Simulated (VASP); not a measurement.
## Quasiparticle energies of InP in VASP

Aim: the quasiparticle gap of InP, and what it costs to get it. The cell is of the zinc-blende type, one of the forms listed for this formula. The start is a cell from a database of measured crystal structures.

Calculated with VASP 6.6.1; r2SCAN; plane waves and PAW (In_d_GW, P_GW), in the first sound run; inputs show where later runs differ.

This is a report of a sequence of runs, with most program output left out.

The database entry behind the starting cell differs from later determinations by our own check (0.1 to 0.3 % short, probably kX units), so it need not match the best structure at ambient conditions.

**1. The starting structure**

The structure is cubic, space group F-43m (No. 216). The conventional cell has a = 5.861 Å, b = 5.861 Å, c = 5.861 Å, α = 90.00°, β = 90.00°, γ = 90.00°. Nearest to In lie 4 P at 2.54 Å. P has 4 In at 2.54 Å nearest. Farther neighbours are not listed.

**2. Empty bands, functional r2SCAN**

ALGO = Exact makes the empty bands from the converged ground state in one step. LOPTICS writes the k-derivatives of the orbitals (WAVEDER), which give the long-wavelength limit of the screening.

Contents of INCAR:

```
SYSTEM = InP
PREC = Accurate
ENCUT = 300
ISMEAR = 0
SIGMA = 0.01
LREAL = .FALSE.
METAGGA = R2SCAN
LASPH = .TRUE.
NBANDS = 152
ALGO = Exact
NELM = 1
LWAVE = .TRUE.
LCHARG = .FALSE.
LOPTICS = .TRUE.
NEDOS = 1000
CSHIFT = 0.1
```

Contents of POSCAR:

```
InP
1.0
    0.0000000000      2.9305000000      2.9305000000
    2.9305000000      0.0000000000      2.9305000000
    2.9305000000      2.9305000000      0.0000000000
In P
1 1
Direct
    0.0000000000      0.0000000000      0.0000000000
    0.7500000000      0.7500000000      0.7500000000
```

Contents of KPOINTS:

```
Automatic mesh
0
Gamma
6 6 6
0 0 0
```

The projector-augmented-wave data sets are In_d_GW and P_GW (PBE family, release 64).

Command:

```sh
$ mpirun -np 8 vasp_std
```

Wall time 4.4 s (8 MPI ranks of Intel Xeon 6975P-C (Granite Rapids), shared host); peak memory 1.1 GiB; 30 s of CPU time.

The gap is read on the k-mesh alone, so it is an upper bound where the band edges lie off the mesh. The PAW data sets were made with PBE, which is usual practice but a small mismatch for other functionals.

Numbers from this step:

- gap on the k-mesh: 1.146 eV
- least direct gap on the k-mesh: 1.146 eV

WAVECAR now holds 152 bands for 18 electrons. Its independent-particle dielectric tensor has xx, yy, zz = 12.5, 12.5, 12.5 on this mesh, which isn't tested for convergence in mesh or bands and lacks local fields.

**3. G0W0, functional r2SCAN, start r2SCAN**

This step: G0W0 on r2SCAN; plane waves and PAW (In_d_GW, P_GW) (VASP 6.6.1).

One pass of GW corrects the levels to first order, with G and W from the starting orbitals.

Contents of INCAR:

```
SYSTEM = InP
PREC = Accurate
ENCUT = 300
ISMEAR = 0
SIGMA = 0.01
LREAL = .FALSE.
METAGGA = R2SCAN
LASPH = .TRUE.
NBANDS = 152
ALGO = EVGW0
NELMGW = 1
ENCUTGW = 120
NOMEGA = 64
PRECFOCK = Fast
NBANDSGW = 24
LWAVE = .FALSE.
LCHARG = .FALSE.
```

POSCAR is that of step 2.

KPOINTS is that of step 2.

Command:

```sh
$ mpirun -np 8 vasp_std
```

Run time: 1.7 min. Hardware: 8 MPI ranks; peak memory 2.3 GiB.

Numbers from this step:

```yaml
quasiparticle_gap_on_the_mesh: 1.474 eV
smallest_direct_quasiparticle_gap_on_the_mesh: 1.474 eV
gap_of_the_starting_orbitals_on_the_mesh: 1.146 eV
```

GW takes the gap from 1.146 to 1.474 eV. Spin-orbit coupling is left out. The value holds for 152 bands, ENCUTGW = 120 eV and this mesh, and isn't shown to be converged in them.

**4. Orbitals for another starting point**

This step: PBE; plane waves and PAW (In_d_GW, P_GW) (VASP 6.6.1).

A hybrid converges faster from good orbitals, so a cheap PBE run writes WAVECAR first.

Contents of INCAR:

```
SYSTEM = InP
PREC = Accurate
ENCUT = 300
EDIFF = 1E-05
NELM = 100
ISMEAR = 0
SIGMA = 0.01
LREAL = .FALSE.
ALGO = Normal
GGA = PE
NBANDS = 15
LORBIT = 11
LWAVE = .TRUE.
LCHARG = .FALSE.
KPAR = 8
```

POSCAR is that of step 3.

KPOINTS is that of step 3.

Command:

```sh
$ mpirun -np 8 vasp_std
```

Wall time 1.4 s (8 MPI ranks); peak memory 1.1 GiB; 7.4 s of CPU time.

Numbers from this step:

| Item | Value |
| --- | --- |
| free energy (TOTEN) | -8.322 eV |
| Fermi energy | 4.036 eV |
| pressure | 3.011 GPa |
| gap on the k-mesh | 0.7003 eV |
| least direct gap on the k-mesh | 0.7003 eV |

The run ends at a pressure of 3.01 GPa.

**5. Another starting point, functional HSE with 0.08 exact exchange**

This step: HSE with 0.08 exact exchange; plane waves and PAW (In_d_GW, P_GW) (VASP 6.6.1).

To see how much the result owes to its start, the ground state is made again with HSE with 0.08 exact exchange. A small SIGMA keeps every occupation at zero or full.

Contents of INCAR:

```
SYSTEM = InP
PREC = Accurate
ENCUT = 300
EDIFF = 1E-08
NELM = 100
ISMEAR = 0
SIGMA = 0.01
LREAL = .FALSE.
ALGO = Normal
LHFCALC = .TRUE.
AEXX = 0.08
GGA = PE
LASPH = .TRUE.
NBANDS = 15
PRECFOCK = Fast
LORBIT = 11
LWAVE = .TRUE.
LCHARG = .FALSE.
KPAR = 8
HFSCREEN = 0.2
```

POSCAR is that of step 4.

KPOINTS is that of step 4.

The run starts from files that an earlier step left in the folder.

Command:

```sh
$ mpirun -np 8 vasp_std
```

Elapsed: 71 s, on 8 MPI ranks; peak memory 1.8 GiB.

Numbers from this step:

```
free energy (TOTEN)            : -8.830 eV
Fermi energy                   : 3.838 eV
gap on the k-mesh              : 0.9406 eV
least direct gap on the k-mesh : 0.9406 eV
```

**6. Empty bands, functional HSE with 0.08 exact exchange**

The next step needs empty bands that the ground-state run didn't converge, so the Hamiltonian is diagonalised exactly for NBANDS bands, in a single step. LOPTICS writes the k-derivatives of the orbitals (WAVEDER), which give the long-wavelength limit of the screening.

Contents of INCAR:

```
SYSTEM = InP
PREC = Accurate
ENCUT = 300
ISMEAR = 0
SIGMA = 0.01
LREAL = .FALSE.
LHFCALC = .TRUE.
AEXX = 0.08
GGA = PE
LASPH = .TRUE.
NBANDS = 152
PRECFOCK = Fast
HFSCREEN = 0.2
ALGO = Exact
NELM = 1
LWAVE = .TRUE.
LCHARG = .FALSE.
LOPTICS = .TRUE.
NEDOS = 1000
CSHIFT = 0.1
```

POSCAR is that of step 5.

KPOINTS is that of step 5.

The WAVECAR or CHGCAR of an earlier step is read.

Command:

```sh
$ mpirun -np 8 vasp_std
```

Wall time 6.1 min (8 MPI ranks); peak memory 2 GiB.

**7. G0W0, functional HSE with 0.08 exact exchange, start HSE with 0.08 exact exchange**

This step: G0W0 on HSE with 0.08 exact exchange; plane waves and PAW (In_d_GW, P_GW) (VASP 6.6.1).

G0W0 keeps orbitals and screening fixed and shifts each of the lowest NBANDSGW levels once.

Contents of INCAR:

```
SYSTEM = InP
PREC = Accurate
ENCUT = 300
ISMEAR = 0
SIGMA = 0.01
LREAL = .FALSE.
LHFCALC = .TRUE.
AEXX = 0.08
GGA = PE
LASPH = .TRUE.
NBANDS = 152
PRECFOCK = Fast
HFSCREEN = 0.2
ALGO = EVGW0
NELMGW = 1
ENCUTGW = 120
NOMEGA = 64
NBANDSGW = 24
LWAVE = .FALSE.
LCHARG = .FALSE.
```

POSCAR is that of step 6.

KPOINTS is that of step 6.

The run starts from files that an earlier step left in the folder.

Command:

```sh
$ mpirun -np 8 vasp_std
```

Wall time 1.8 min (8 MPI ranks); peak memory 3 GiB.

GW takes the gap from 0.941 to 1.383 eV. That is -91 meV against G0W0 on r2SCAN. Spin-orbit coupling is left out. The value holds for 152 bands, ENCUTGW = 120 eV and this mesh, and isn't shown to be converged in them.

**8. Another starting point, functional HSE with 0.16 exact exchange**

This step: HSE with 0.16 exact exchange; plane waves and PAW (In_d_GW, P_GW) (VASP 6.6.1).

To see how much the result owes to its start, the ground state is made again with HSE with 0.16 exact exchange. EDIFF is tight for accurate orbitals, and a narrow smearing avoids fractional occupations.

Contents of INCAR:

```
SYSTEM = InP
PREC = Accurate
ENCUT = 300
EDIFF = 1E-08
NELM = 100
ISMEAR = 0
SIGMA = 0.01
LREAL = .FALSE.
ALGO = Normal
LHFCALC = .TRUE.
AEXX = 0.16
GGA = PE
LASPH = .TRUE.
NBANDS = 15
PRECFOCK = Fast
LORBIT = 11
LWAVE = .TRUE.
LCHARG = .FALSE.
KPAR = 8
HFSCREEN = 0.2
```

POSCAR is that of step 7.

KPOINTS is that of step 7.

Command:

```sh
$ mpirun -np 8 vasp_std
```

It took 77 s on 8 MPI ranks; peak memory 1.9 GiB; 10 min of CPU time.

**9. Empty bands, functional HSE with 0.16 exact exchange**

Contents of INCAR:

```
SYSTEM = InP
PREC = Accurate
ENCUT = 300
ISMEAR = 0
SIGMA = 0.01
LREAL = .FALSE.
LHFCALC = .TRUE.
AEXX = 0.16
GGA = PE
LASPH = .TRUE.
NBANDS = 152
PRECFOCK = Fast
HFSCREEN = 0.2
ALGO = Exact
NELM = 1
LWAVE = .TRUE.
LCHARG = .FALSE.
LOPTICS = .TRUE.
NEDOS = 1000
CSHIFT = 0.1
```

POSCAR is that of step 8.

KPOINTS is that of step 8.

The run starts from files that an earlier step left in the folder.

Command:

```sh
$ mpirun -np 8 vasp_std
```

The job ended after 6.1 min (8 MPI ranks; peak memory 2 GiB; 49 min of CPU time).

**10. G0W0, functional HSE with 0.16 exact exchange, start HSE with 0.16 exact exchange**

This step: G0W0 on HSE with 0.16 exact exchange; plane waves and PAW (In_d_GW, P_GW) (VASP 6.6.1).

Contents of INCAR:

```
SYSTEM = InP
PREC = Accurate
ENCUT = 300
ISMEAR = 0
SIGMA = 0.01
LREAL = .FALSE.
LHFCALC = .TRUE.
AEXX = 0.16
GGA = PE
LASPH = .TRUE.
NBANDS = 152
PRECFOCK = Fast
HFSCREEN = 0.2
ALGO = EVGW0
NELMGW = 1
ENCUTGW = 120
NOMEGA = 64
NBANDSGW = 24
LWAVE = .FALSE.
LCHARG = .FALSE.
```

POSCAR is that of step 9.

KPOINTS is that of step 9.

The WAVECAR or CHGCAR of an earlier step is read.

Command:

```sh
$ mpirun -np 8 vasp_std
```

Run time: 1.8 min. Hardware: 8 MPI ranks; peak memory 3 GiB; 15 min of CPU time.

GW takes the gap from 1.194 to 1.507 eV. That is +33 meV against G0W0 on r2SCAN. Spin-orbit coupling is left out. The value holds for 152 bands, ENCUTGW = 120 eV and this mesh, and isn't shown to be converged in them.

**11. Another starting point, functional HSE with 0.25 exact exchange**

This step: HSE with 0.25 exact exchange; plane waves and PAW (In_d_GW, P_GW) (VASP 6.6.1).

To see how much the result owes to its start, the ground state is made again with HSE with 0.25 exact exchange. A small SIGMA keeps every occupation at zero or full.

Contents of INCAR:

```
SYSTEM = InP
PREC = Accurate
ENCUT = 300
EDIFF = 1E-08
NELM = 100
ISMEAR = 0
SIGMA = 0.01
LREAL = .FALSE.
ALGO = Normal
LHFCALC = .TRUE.
AEXX = 0.25
GGA = PE
LASPH = .TRUE.
NBANDS = 15
PRECFOCK = Fast
LORBIT = 11
LWAVE = .TRUE.
LCHARG = .FALSE.
KPAR = 8
HFSCREEN = 0.2
```

POSCAR is that of step 10.

KPOINTS is that of step 10.

Command:

```sh
$ mpirun -np 8 vasp_std
```

Run time: 76 s. Hardware: 8 MPI ranks; peak memory 1.9 GiB; 10 min of CPU time.

**12. Empty bands, functional HSE with 0.25 exact exchange**

Contents of INCAR:

```
SYSTEM = InP
PREC = Accurate
ENCUT = 300
ISMEAR = 0
SIGMA = 0.01
LREAL = .FALSE.
LHFCALC = .TRUE.
AEXX = 0.25
GGA = PE
LASPH = .TRUE.
NBANDS = 152
PRECFOCK = Fast
HFSCREEN = 0.2
ALGO = Exact
NELM = 1
LWAVE = .TRUE.
LCHARG = .FALSE.
LOPTICS = .TRUE.
NEDOS = 1000
CSHIFT = 0.1
```

POSCAR is that of step 11.

KPOINTS is that of step 11.

The run starts from files that an earlier step left in the folder.

Command:

```sh
$ mpirun -np 8 vasp_std
```

The job ended after 6.7 min (8 MPI ranks; peak memory 2 GiB).

**13. G0W0, functional HSE with 0.25 exact exchange, start HSE with 0.25 exact exchange**

This step: G0W0 on HSE with 0.25 exact exchange; plane waves and PAW (In_d_GW, P_GW) (VASP 6.6.1).

Contents of INCAR:

```
SYSTEM = InP
PREC = Accurate
ENCUT = 300
ISMEAR = 0
SIGMA = 0.01
LREAL = .FALSE.
LHFCALC = .TRUE.
AEXX = 0.25
GGA = PE
LASPH = .TRUE.
NBANDS = 152
PRECFOCK = Fast
HFSCREEN = 0.2
ALGO = EVGW0
NELMGW = 1
ENCUTGW = 120
NOMEGA = 64
NBANDSGW = 24
LWAVE = .FALSE.
LCHARG = .FALSE.
```

POSCAR is that of step 12.

KPOINTS is that of step 12.

The WAVECAR or CHGCAR of an earlier step is read.

Command:

```sh
$ mpirun -np 8 vasp_std
```

Run time: 2.3 min. Hardware: 8 MPI ranks; peak memory 3 GiB.

GW takes the gap from 1.493 to 1.646 eV. That is +172 meV against G0W0 on r2SCAN. Spin-orbit coupling is left out. The value holds for 152 bands, ENCUTGW = 120 eV and this mesh, and isn't shown to be converged in them.

**14. Another starting point, functional HSE with 0.33 exact exchange**

This step: HSE with 0.33 exact exchange; plane waves and PAW (In_d_GW, P_GW) (VASP 6.6.1).

To see how much the result owes to its start, the ground state is made again with HSE with 0.33 exact exchange. EDIFF is tight for accurate orbitals, and a narrow smearing avoids fractional occupations.

Contents of INCAR:

```
SYSTEM = InP
PREC = Accurate
ENCUT = 300
EDIFF = 1E-08
NELM = 100
ISMEAR = 0
SIGMA = 0.01
LREAL = .FALSE.
ALGO = Normal
LHFCALC = .TRUE.
AEXX = 0.33
GGA = PE
LASPH = .TRUE.
NBANDS = 15
PRECFOCK = Fast
LORBIT = 11
LWAVE = .TRUE.
LCHARG = .FALSE.
KPAR = 8
HFSCREEN = 0.2
```

POSCAR is that of step 13.

KPOINTS is that of step 13.

Command:

```sh
$ mpirun -np 8 vasp_std
```

The job ended after 1.9 min (8 MPI ranks; peak memory 1.8 GiB).

**15. Empty bands, functional HSE with 0.33 exact exchange**

Contents of INCAR:

```
SYSTEM = InP
PREC = Accurate
ENCUT = 300
ISMEAR = 0
SIGMA = 0.01
LREAL = .FALSE.
LHFCALC = .TRUE.
AEXX = 0.33
GGA = PE
LASPH = .TRUE.
NBANDS = 152
PRECFOCK = Fast
HFSCREEN = 0.2
ALGO = Exact
NELM = 1
LWAVE = .TRUE.
LCHARG = .FALSE.
LOPTICS = .TRUE.
NEDOS = 1000
CSHIFT = 0.1
```

POSCAR is that of step 14.

KPOINTS is that of step 14.

The run starts from files that an earlier step left in the folder.

Command:

```sh
$ mpirun -np 8 vasp_std
```

Wall time 7.6 min (8 MPI ranks); peak memory 2 GiB.

**16. G0W0, functional HSE with 0.33 exact exchange, start HSE with 0.33 exact exchange**

This step: G0W0 on HSE with 0.33 exact exchange; plane waves and PAW (In_d_GW, P_GW) (VASP 6.6.1).

Contents of INCAR:

```
SYSTEM = InP
PREC = Accurate
ENCUT = 300
ISMEAR = 0
SIGMA = 0.01
LREAL = .FALSE.
LHFCALC = .TRUE.
AEXX = 0.33
GGA = PE
LASPH = .TRUE.
NBANDS = 152
PRECFOCK = Fast
HFSCREEN = 0.2
ALGO = EVGW0
NELMGW = 1
ENCUTGW = 120
NOMEGA = 64
NBANDSGW = 24
LWAVE = .FALSE.
LCHARG = .FALSE.
```

POSCAR is that of step 15.

KPOINTS is that of step 15.

The WAVECAR or CHGCAR of an earlier step is read.

Command:

```sh
$ mpirun -np 8 vasp_std
```

Elapsed: 2.2 min, on 8 MPI ranks; peak memory 2.9 GiB; 17 min of CPU time.

GW takes the gap from 1.771 to 1.767 eV. That is +293 meV against G0W0 on r2SCAN. Spin-orbit coupling is left out. The value holds for 152 bands, ENCUTGW = 120 eV and this mesh, and isn't shown to be converged in them.

**17. Another starting point, functional HSE with 0.42 exact exchange**

This step: HSE with 0.42 exact exchange; plane waves and PAW (In_d_GW, P_GW) (VASP 6.6.1).

To see how much the result owes to its start, the ground state is made again with HSE with 0.42 exact exchange. EDIFF is tight for accurate orbitals, and a narrow smearing avoids fractional occupations.

Contents of INCAR:

```
SYSTEM = InP
PREC = Accurate
ENCUT = 300
EDIFF = 1E-08
NELM = 100
ISMEAR = 0
SIGMA = 0.01
LREAL = .FALSE.
ALGO = Normal
LHFCALC = .TRUE.
AEXX = 0.42
GGA = PE
LASPH = .TRUE.
NBANDS = 15
PRECFOCK = Fast
LORBIT = 11
LWAVE = .TRUE.
LCHARG = .FALSE.
KPAR = 8
HFSCREEN = 0.2
```

POSCAR is that of step 16.

KPOINTS is that of step 16.

Command:

```sh
$ mpirun -np 8 vasp_std
```

Run time: 77 s. Hardware: 8 MPI ranks; peak memory 1.9 GiB.

**18. Empty bands, functional HSE with 0.42 exact exchange**

Contents of INCAR:

```
SYSTEM = InP
PREC = Accurate
ENCUT = 300
ISMEAR = 0
SIGMA = 0.01
LREAL = .FALSE.
LHFCALC = .TRUE.
AEXX = 0.42
GGA = PE
LASPH = .TRUE.
NBANDS = 152
PRECFOCK = Fast
HFSCREEN = 0.2
ALGO = Exact
NELM = 1
LWAVE = .TRUE.
LCHARG = .FALSE.
LOPTICS = .TRUE.
NEDOS = 1000
CSHIFT = 0.1
```

POSCAR is that of step 17.

KPOINTS is that of step 17.

The run starts from files that an earlier step left in the folder.

Command:

```sh
$ mpirun -np 8 vasp_std
```

The job ended after 6.5 min (8 MPI ranks; peak memory 2 GiB; 51 min of CPU time).

**19. G0W0, functional HSE with 0.42 exact exchange, start HSE with 0.42 exact exchange**

This step: G0W0 on HSE with 0.42 exact exchange; plane waves and PAW (In_d_GW, P_GW) (VASP 6.6.1).

Contents of INCAR:

```
SYSTEM = InP
PREC = Accurate
ENCUT = 300
ISMEAR = 0
SIGMA = 0.01
LREAL = .FALSE.
LHFCALC = .TRUE.
AEXX = 0.42
GGA = PE
LASPH = .TRUE.
NBANDS = 152
PRECFOCK = Fast
HFSCREEN = 0.2
ALGO = EVGW0
NELMGW = 1
ENCUTGW = 120
NOMEGA = 64
NBANDSGW = 24
LWAVE = .FALSE.
LCHARG = .FALSE.
```

POSCAR is that of step 18.

KPOINTS is that of step 18.

The run starts from files that an earlier step left in the folder.

Command:

```sh
$ mpirun -np 8 vasp_std
```

Wall time 2 min (8 MPI ranks); peak memory 3 GiB.

GW takes the gap from 2.097 to 1.904 eV. That is +430 meV against G0W0 on r2SCAN. Spin-orbit coupling is left out. The value holds for 152 bands, ENCUTGW = 120 eV and this mesh, and isn't shown to be converged in them.

(Part 1 of 2 ends here.)

[Lines on the potential files, build, host, timing and source positions are cut from VASP's logs without a mark.]

[Logs are printed without paths, hosts, clocks, repeated set-up lines and the standing remarks that a program may print on its own settings, such as how far it seeks lower states.]

[Hosts, paths, dates, database ids (printed as entryN), source tags and the programs' standing remarks are cut or masked in the printed files.]

[Pressures printed for these runs are not shown converged in the cutoff: they can be off by several GPa and have the wrong sign.]

[In band tables of VASP the shares of atoms and orbitals are scaled to a sum of 1 inside the atoms' spheres.]
